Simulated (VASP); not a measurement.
A run of VASP 6.6.1:

Contents of INCAR:

```
SYSTEM = IrOs
PREC = Accurate
ENCUT = 520
EDIFF = 1E-6
ISMEAR = 0
SIGMA = 0.1
LREAL = .FALSE.
LASPH = .TRUE.
NELM = 60
ALGO = Normal
ISIF = 2
LWAVE = .FALSE.
LCHARG = .FALSE.
GGA = PE
NBANDS = 16
```

KPOINTS

```
Automatic mesh
0
G
  6 6 4
  0 0 0
```

POSCAR

```
IrOs
1.0
    2.7436214815      0.0000000000      0.0000000000
   -1.3718107407      2.3760459013      0.0000000000
    0.0000000000      0.0000000000      4.3608830100
Os Ir
1 1
Direct
    0.3333333333      0.6666666667      0.0000000000
    0.6666666667      0.3333333333      0.5000000000
```

Potentials or basis: VASP PAW PBE potentials, release 64 (Os, Ir).

Command:

```sh
$ cat potpaw_PBE.64/Os/POTCAR potpaw_PBE.64/Ir/POTCAR > POTCAR
$ mpirun -np 1 vasp_std > vasp.out
```

Hardware: 1 thread of Intel(R) Xeon(R) Platinum 8488C (Sapphire Rapids) (shared host).

Problem. How long does it take, and how much memory?

Solution. Run time: 7.7 s on 1 thread of Intel(R) Xeon(R) Platinum 8488C (Sapphire Rapids), on a shared host, peak memory 0.14 GiB. Counts: scf iterations 13, k points 21.
